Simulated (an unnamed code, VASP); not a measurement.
# In5Cl9 (R-3c) in two plane-wave programs

One calculation is typed for both programs; each brings its own data sets. How far apart do they land? Of the first pair: The structure shown is the start of the unnamed-code relaxation below; VASP solves that cell, so the two are compared at the walk's first step.

Main program and level: unnamed code; plane waves, with VASP 6.6.1 beside it; r2SCAN.

## (1) The starting structure

The structure is trigonal, space group R-3c (No. 167). Conventional cell: a = 12.385 Å, b = 12.385 Å, c = 17.843 Å, α = 90.00°, β = 90.00°, γ = 120.00°. Nearest to In lie 6 Cl at 2.43 to 2.66 Å. In has 4 Cl at 3.36 to 3.39 Å nearest. Cl has 1 In at 2.43 Å nearest. Cl has 2 In at 2.66 Å nearest. Farther neighbours and most contacts between anions are not listed.

## (2) the unnamed code: relaxation, r2SCAN

The unnamed code runs on its PAW soft_1 files.

The two programs are compared at the cell with which this relaxation starts, whose forces are those of its first step.

Input file input.yaml:

```yaml
crystal:
  lattice:
    - [6.1925314, 3.5752597, 5.947652]
    - [-6.1925314, 3.5752597, 5.947652]
    - [0.0, -7.1505193, 5.947652]
  atoms:
    - { symbol: In, position: [0.14832649, 0.14832649, 0.14832649] }
    - { symbol: In, position: [0.35167351, 0.35167351, 0.35167351] }
    - { symbol: In, position: [0.85167351, 0.85167351, 0.85167351] }
    - { symbol: In, position: [0.64832649, 0.64832649, 0.64832649] }
    - { symbol: In, position: [0.56648934, 0.25, 0.93351066] }
    - { symbol: In, position: [0.25, 0.93351066, 0.56648934] }
    - { symbol: In, position: [0.93351066, 0.56648934, 0.25] }
    - { symbol: In, position: [0.43351066, 0.75, 0.06648934] }
    - { symbol: In, position: [0.75, 0.06648934, 0.43351066] }
    - { symbol: In, position: [0.06648934, 0.43351066, 0.75] }
    - { symbol: Cl, position: [0.41754576, 0.57861008, 0.77099549] }
    - { symbol: Cl, position: [0.57861008, 0.77099549, 0.41754576] }
    - { symbol: Cl, position: [0.77099549, 0.41754576, 0.57861008] }
    - { symbol: Cl, position: [0.72900451, 0.92138992, 0.08245424] }
    - { symbol: Cl, position: [0.92138992, 0.08245424, 0.72900451] }
    - { symbol: Cl, position: [0.08245424, 0.72900451, 0.92138992] }
    - { symbol: Cl, position: [0.58245424, 0.42138992, 0.22900451] }
    - { symbol: Cl, position: [0.42138992, 0.22900451, 0.58245424] }
    - { symbol: Cl, position: [0.22900451, 0.58245424, 0.42138992] }
    - { symbol: Cl, position: [0.27099549, 0.07861008, 0.91754576] }
    - { symbol: Cl, position: [0.25, 0.40684864, 0.09315136] }
    - { symbol: Cl, position: [0.09315136, 0.25, 0.40684864] }
    - { symbol: Cl, position: [0.40684864, 0.09315136, 0.25] }
    - { symbol: Cl, position: [0.75, 0.59315136, 0.90684864] }
    - { symbol: Cl, position: [0.90684864, 0.75, 0.59315136] }
    - { symbol: Cl, position: [0.59315136, 0.90684864, 0.75] }
    - { symbol: Cl, position: [0.91754576, 0.27099549, 0.07861008] }
    - { symbol: Cl, position: [0.07861008, 0.91754576, 0.27099549] }
basis:
  ecutwfc: 500
  xc_grid: 2
hamiltonian:
  xc: r2scan
  pseudopotentials: { kind: paw, paw: { folder: soft_1 } }
kpoints:
  mp_grid: { grid: [3, 3, 3] }
scf:
  occupations: { method: fermi_dirac, width: 0.01 }
  max_iter: 150
output:
  forces: true
  stress: true
relax:
  f_tol: 0.01
  max_steps: 60
  cell: {}
checkpoint:
  write: "../r2scan.run"
  compress: false
  write_wavefunctions: false
  write_every: 100000
```

Run with:

```sh
dft run input.yaml --threads 4 --pin off --max-ram 6594MiB --backend cpu --events-out ev --progress --plain --runs-dir out
```

Numbers of over 12 decimals in the logs are rounded to 6 here.

Output:

```text
Engine: dft, aarch64-unknown-linux-gnu
Pseudopotentials: kind: paw
Pseudopotential: In, paw, valence charge 13, recommended cutoff 500 eV (meta_gga), soft_1/In.paw
Pseudopotential: Cl, paw, valence charge 7, recommended cutoff 500 eV (meta_gga), soft_1/Cl.paw
Functional definition: r2SCAN
  parameter k0 = 0.174
  parameter k1 = 0.065
  parameter a1 = 4.9479
  exchange = r2scan_x(k0 = k0, k1 = k1, a1 = a1)
  correlation = r2scan_c
Crystal: 28 atoms, lattice volume = 790.083 Å³
Basis set: ecut = 500 eV, 20037 PW (Γ), exchange–correlation on 144×144×144 points (8 copies of the dense FFT grid, shifted against one another)
Bands: 156, of which v1, the nominal top of the filled ones, is band 128 counted from 1 (127 counted from 0)
Symmetry: 12 space group operations
Space group: R-3c (ITA 167), of the structure as read, at distance tolerance 9.2e-5 Å
k-points: 6 of 27
Non-local potential: In, projectors of the file, l = 0: 2, l = 1: 2, l = 2: 2, l = 3: 1
Non-local potential: Cl, projectors of the file, l = 0: 2, l = 1: 2, l = 2: 1
PAW form: soft (Blöchl's): semilocal exchange-correlation on the pseudo side does not see the compensation charge
PAW frozen core: In, regenerated for the run's functional (the file was generated under x = pbe(κ = 0.804, μ = 0.219515), c = pbe(β = 0.066725))
PAW frozen core: Cl, regenerated for the run's functional (the file was generated under x = pbe(κ = 0.804, μ = 0.219515), c = pbe(β = 0.066725))
PAW one-centre angular grid: In, 590 points (default); XC on 160 Gauss nodes
PAW one-centre angular grid: Cl, 302 points (default); XC on 160 Gauss nodes
Initial density: superposition of atomic densities (chi_scale 0.1, normalization cell, long waves kept (reshape's long-wave potential 0.07 eV rms))
Initial wavefunctions: pseudopotential atomic-orbital guess
Functional: x = r2scan, c = r2scan; τ floored in thin density (d = 2e-4 eV/Å³)
SCF iter   1: F=—  HF=-75661.456084 eV  |F-HF|=—  |Δ(HF+E_count)|=         —  Δρ=4.09e-2  dr2=1.53e1  dr2_τ=1.92e-1  ethr=3.10e-3  ⟨swp⟩=6.0  Hψ=3616  notcnv=0  defer=31
preconditioner: auto → Resta (q_TF=auto, 2.261 Å⁻¹)  ε∞=3.2  [insulator: Δε(μ)=3.251 eV  Ē_g=14.261 eV  σ=0.010 eV  W_gap=1.00  n_scr=154 (ndim 8)  ℏωp=21.1 eV  f_vac=0.007  D(μ)=0.00/eV (n_scr^D=0)  ε∞_Penn≈3.2]
SCF iter   2: F=—  HF=-75656.556490 eV  |F-HF|=—  |Δ(HF+E_count)|=    4.90e0  Δρ=1.55e-2  dr2=2.17e0  dr2_τ=7.47e-2  ethr=3.10e-3  ⟨swp⟩=3.0  Hψ=2177  notcnv=0  defer=137
SCF iter   3: F=—  HF=-75655.899574 eV  |F-HF|=—  |Δ(HF+E_count)|=   6.57e-1  Δρ=4.57e-3  dr2=1.89e-1  dr2_τ=4.74e-3  ethr=8.47e-4  ⟨swp⟩=3.5  Hψ=1453  notcnv=0  defer=89
automatic band count: iteration 3 solves 148 bands in place of 156: the levels show a gap, and the empty bands left out lie too high to hold charge; the band table lists the bands solved (type scf.n_extra_bands for more)
SCF iter   4: F=—  HF=-75655.885012 eV  |F-HF|=—  |Δ(HF+E_count)|=   1.46e-2  Δρ=7.71e-4  dr2=8.33e-3  dr2_τ=4.74e-4  ethr=7.40e-5  ⟨swp⟩=4.0  Hψ=1843  notcnv=0  defer=94
SCF iter   5: F=—  HF=-75655.885036 eV  |F-HF|=—  |Δ(HF+E_count)|=   2.36e-5  Δρ=2.77e-4  dr2=6.47e-4  dr2_τ=3.38e-5  ethr=3.25e-6  ⟨swp⟩=2.8  Hψ=1397  notcnv=0  defer=94
SCF iter   6: F=—  HF=-75655.885180 eV  |F-HF|=—  |Δ(HF+E_count)|=   1.45e-4  Δρ=5.70e-5  dr2=2.34e-5  dr2_τ=1.89e-6  ethr=2.53e-7  ⟨swp⟩=2.0  Hψ=1354  notcnv=0  defer=94
SCF iter   7: F=—  HF=-75655.885681 eV  |F-HF|=—  |Δ(HF+E_count)|=   5.01e-4  Δρ=1.35e-5  dr2=1.76e-6  dr2_τ=8.89e-8  ethr=9.16e-9  ⟨swp⟩=3.0  Hψ=1630  notcnv=0  defer=94
SCF iter   8: F=—  HF=-75655.885683 eV  |F-HF|=—  |Δ(HF+E_count)|=   1.48e-6  Δρ=4.17e-6  dr2=1.47e-7  dr2_τ=8.32e-9  ethr=6.86e-10  ⟨swp⟩=2.0  Hψ=1553  notcnv=0  defer=94
SCF iter   9: F=-75655.885683 eV  HF=-75655.885683 eV  |F-HF|=4.66e-9  |Δ(HF+E_count)|=   5.60e-9  Δρ=9.15e-7  dr2=1.12e-8  dr2_τ=4.10e-10  ethr=3.91e-11  ⟨swp⟩=4.0  Hψ=3206  notcnv=0
SCF 1 converged in 9 iterations: F = -75655.885683 eV  dr2 = 1.12e-8
  greatest PAW one-centre occupation: 0.987 electrons in one spin orbital (limit 2), on the In atom at site 3 (counted from 0), in its partial waves of l = 2
relax step   1: F+E_penalty+E_count = -75655.88568274 eV  Δ(F+E_penalty+E_count) = +0.000e0 eV  max|allowed force component| = 2.391e-2 eV/Å  Δτ_max = 0.0000 Å  P = -0.035 GPa  Ω = 790.083 Å³  (9 SCF iters, dr2 threshold 1.00e-7 eV, accepted)
[...]
relax step   6: F+E_penalty+E_count = -75655.89127879 eV  Δ(F+E_penalty+E_count) = -8.705e-4 eV  max|allowed force component| = 6.239e-3 eV/Å  Δτ_max = 0.0202 Å  P = -0.011 GPa  Ω = 791.593 Å³  energy of the carried Pulay correction = -6.430e-5 eV  (7 SCF iters, dr2 threshold 1.58e-8 eV, accepted)
[...]
relax step   7: F+E_penalty+E_count = -75655.89133508 eV  Δ(F+E_penalty+E_count) = -5.629e-5 eV  max|allowed force component| = 6.255e-3 eV/Å  Δτ_max = 0.0000 Å  P = -0.011 GPa  Ω = 791.593 Å³  stress off target by 2.14e-2 GPa  SCF on the basis re-selected at this cell (its energy is not comparable with the rows above)  (6 SCF iters)
basis re-selected at this cell: Δ(F+E_penalty+E_count) = -5.629e-5 eV, ΔP = +0.000 GPa vs the last step (what re-selecting the basis moved, of the pressure what is left beyond the Pulay correction that the steps carried, after the strain that the cell walked since its last selection, with what the two solves' SCF thresholds leave and, on support functions, any second-order correction that the steps lacked; it is no m [...]
SCF converged after 6 iterations
Free energy (F): -75655.891335 eV
Harris-Foulkes:  -75655.891335 eV  (|F-HF|=7.28e-11)
Internal energy: -75655.891335 eV  (E = F + TS)
E sigma→0 (E₀):  -75655.891335 eV
Fermi energy:    4.516317 eV
--- Per-component energies (eV) ---
  E_band       = -1359.781689
  E_kinetic    = 4887.306072
  E_local      = -18241.162156  (includes V_loc(G=0)·N_el)
  E_nonlocal   = 3841.338664
  E_hartree    = 7035.425918
  E_xc         = -3179.080624
  E_vxc        = -3239.100282  (∫ρ·V_xc dr)
  E_paw        = -54335.556075  (= ΣΔE_a)
  E_vpaw       = -2863.760440  (= ΣTr[D̂ρ^β])
  E_aug_tail   = -0.000397  (compensation charges beyond the density's cutoff)
  E_vtau       = 184.744999  (kinetic-family band-sum trace: ∫τ·v_τ [+ j·A + Jᵃ·Aᵃ] dr)
  E_ewald      = -15671.362914
  E_core_change = 7.200176  (= ΣΔE_core)
  E_smearing   = -0.000000  (= −TS)
  E_closure    = -0.000000  (closes the sum)
  Σ components = -75655.891335   (vs F -75655.891335, Δ=0.00e0)
--- Forces (eV/Å), atoms counted from 1 ---
  atom   1  In     0.00000000    -0.00000000    -0.00611093
  atom   2  In     0.00000000     0.00000000     0.00611093
  atom   3  In     0.00000000     0.00000000     0.00611093
  atom   4  In    -0.00000000    -0.00000000    -0.00611093
  atom   5  In    -0.00113568    -0.00196705     0.00000000
  atom   6  In    -0.00113568     0.00196705    -0.00000000
  atom   7  In     0.00227136     0.00000000     0.00000000
  atom   8  In     0.00113568     0.00196705    -0.00000000
  atom   9  In     0.00113568    -0.00196705     0.00000000
  atom  10  In    -0.00227136    -0.00000000    -0.00000000
  atom  11  Cl     0.00228008     0.00213716    -0.00236549
  atom  12  Cl     0.00071079    -0.00304319    -0.00236549
  atom  13  Cl    -0.00299087     0.00090603    -0.00236549
  atom  14  Cl     0.00071079     0.00304319     0.00236549
  atom  15  Cl     0.00228008    -0.00213716     0.00236549
  atom  16  Cl    -0.00299087    -0.00090603     0.00236549
  atom  17  Cl    -0.00228008    -0.00213716     0.00236549
  atom  18  Cl    -0.00071079     0.00304319     0.00236549
  atom  19  Cl     0.00299087    -0.00090603     0.00236549
  atom  20  Cl    -0.00071079    -0.00304319    -0.00236549
  atom  21  Cl     0.00312726    -0.00541658     0.00000000
  atom  22  Cl     0.00312726     0.00541658    -0.00000000
  atom  23  Cl    -0.00625453    -0.00000000     0.00000000
  atom  24  Cl    -0.00312726     0.00541658    -0.00000000
  atom  25  Cl    -0.00312726    -0.00541658     0.00000000
  atom  26  Cl     0.00625453     0.00000000    -0.00000000
  atom  27  Cl     0.00299087     0.00090603    -0.00236549
  atom  28  Cl    -0.00228008     0.00213716    -0.00236549
  max |Σ_I F_I| component: 7.81e-18 eV/Å
--- Stress (GPa, compression-positive) ---
       -0.021386      -0.000000      -0.000000
       -0.000000      -0.021386       0.000000
       -0.000000       0.000000       0.010614
  P = ⅓ Tr σ = -0.0107 GPa (-0.107 kbar)
--- Relaxed structure (6 steps of the walk, 6 accepted, 1 SCFs on fresh bases) ---
  F+E_penalty+E_count = -75655.89133508 eV   max|allowed force component| = 6.255e-3 eV/Å   (the final SCF, on the basis selected at the relaxed cell)
  cell:  # Å, volume = 791.5935 Å³
    - [6.212350, 3.586702, 5.921063]
    - [-6.212350, 3.586702, 5.921063]
    - [0, -7.173404, 5.921063]
  atoms:
    - { symbol: In, position: [0.147743, 0.147743, 0.147743] }
    - { symbol: In, position: [0.352257, 0.352257, 0.352257] }
    - { symbol: In, position: [0.852257, 0.852257, 0.852257] }
    - { symbol: In, position: [0.647743, 0.647743, 0.647743] }
    - { symbol: In, position: [0.561616, 0.250000, 0.938384] }
    - { symbol: In, position: [0.25, 0.938384, 0.561616] }
    - { symbol: In, position: [0.938384, 0.561616, 0.250000] }
    - { symbol: In, position: [0.438384, 0.75, 0.061616] }
    - { symbol: In, position: [0.750000, 0.061616, 0.438384] }
    - { symbol: In, position: [0.061616, 0.438384, 0.75] }
    - { symbol: Cl, position: [0.417894, 0.577554, 0.770849] }
    - { symbol: Cl, position: [0.577554, 0.770849, 0.417894] }
    - { symbol: Cl, position: [0.770849, 0.417894, 0.577554] }
    - { symbol: Cl, position: [0.729151, 0.922446, 0.082106] }
    - { symbol: Cl, position: [0.922446, 0.082106, 0.729151] }
    - { symbol: Cl, position: [0.082106, 0.729151, 0.922446] }
    - { symbol: Cl, position: [0.582106, 0.422446, 0.229151] }
    - { symbol: Cl, position: [0.422446, 0.229151, 0.582106] }
    - { symbol: Cl, position: [0.229151, 0.582106, 0.422446] }
    - { symbol: Cl, position: [0.270849, 0.077554, 0.917894] }
    - { symbol: Cl, position: [0.25, 0.406498, 0.093502] }
    - { symbol: Cl, position: [0.093502, 0.25, 0.406498] }
    - { symbol: Cl, position: [0.406498, 0.093502, 0.25] }
    - { symbol: Cl, position: [0.750000, 0.593502, 0.906498] }
    - { symbol: Cl, position: [0.906498, 0.750000, 0.593502] }
    - { symbol: Cl, position: [0.593502, 0.906498, 0.750000] }
    - { symbol: Cl, position: [0.917894, 0.270849, 0.077554] }
    - { symbol: Cl, position: [0.077554, 0.917894, 0.270849] }
```

Elapsed: 2.3 min, on 4 threads of Arm Neoverse V2, shared host; peak memory 3.5 GiB.

The column dr2 measures how far the density is from self-consistency, as an energy; F and HF (Harris–Foulkes) agree once it is small.

(Part 1 of 3 ends here.)

[Lines on the potential files, build, host, timing and source positions are cut from VASP's logs without a mark.]

[Logs are printed without paths, hosts, clocks, repeated set-up lines and the standing remarks that a program may print on its own settings, such as how far it seeks lower states.]

[Hosts, paths, dates, database ids (printed as entryN), source tags and the programs' standing remarks are cut or masked in the printed files.]

[VASP runs that did not converge can be left out without a line of their own.]
